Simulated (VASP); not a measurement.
Input of a VASP 6.6.1 run:

File INCAR:

```
  PREC = Accurate
  ENCUT = 520
  EDIFF = 1E-6
  ISMEAR = 1
  SIGMA = 0.15
  LREAL = Auto
  LASPH = T
  NELM = 80
  ALGO = Fast
  ISIF = 2
  LWAVE = F
  LCHARG = F
  GGA = PS
  NBANDS = 72
```

KPOINTS

```
regular mesh
0
Gamma
  2 2 2
```

Contents of POSCAR:

```
Y7P8
1.0
    0.0000000000      5.6997880000      5.6997880000
    5.6997880000      0.0000000000      5.6997880000
    5.6997880000      5.6997880000      0.0000000000
Y P
7 8
Direct
    0.2492526038      0.2509237186      0.2499838590
    0.2493027811      0.2509102093      0.7499764904
    0.2493026056      0.7508905594      0.2499671918
    0.2492620778      0.7509588076      0.7499461383
    0.7493002371      0.2509183675      0.2499255235
    0.7492841839     -0.2490531227      0.7499498227
    0.7493022548      0.7509221396      0.2499670163
    0.0061470707     -0.0059453088      0.0067665675
    0.0061278595     -0.0059403087      0.4931557981
   -0.0006302866      0.5008245043     -0.0000172813
    0.0061623345      0.5076560742      0.4931943083
    0.4925296344     -0.0059787311      0.0068268329
    0.4993772575      0.0008204691      0.4999797361
    0.4925012123      0.5076859876      0.0067826207
    0.4925181428      0.5076827419      0.4931404466
```

Potentials or basis: VASP PAW PBE potentials, release 64 (Y_sv, P).

Run with:

```bash
$ cat potpaw_PBE.64/Y_sv/POTCAR potpaw_PBE.64/P/POTCAR > POTCAR
$ mpirun -np 1 vasp_std > vasp.out
```

(1) What does it give for the largest force?

(2) Predict the pressure.

(3) What does it give for the band gap on the k mesh?

Results:

(1) 0.012 eV/Å.

(2) -3.3 GPa.

(3) none (metal or under the smearing width).

Caveat: the k mesh is coarse (spacing up to 0.48 Å⁻¹), so the values aren't converged; the PAW data sets were made with another functional, which shifts forces and pressure a little.

Time and hardware: the PBEsol single point behind this (15 atoms in its input) took 18 min on one MPI rank of Intel Xeon Platinum 8259CL (Skylake/Cascade Lake). The host was shared, so the time is rough.
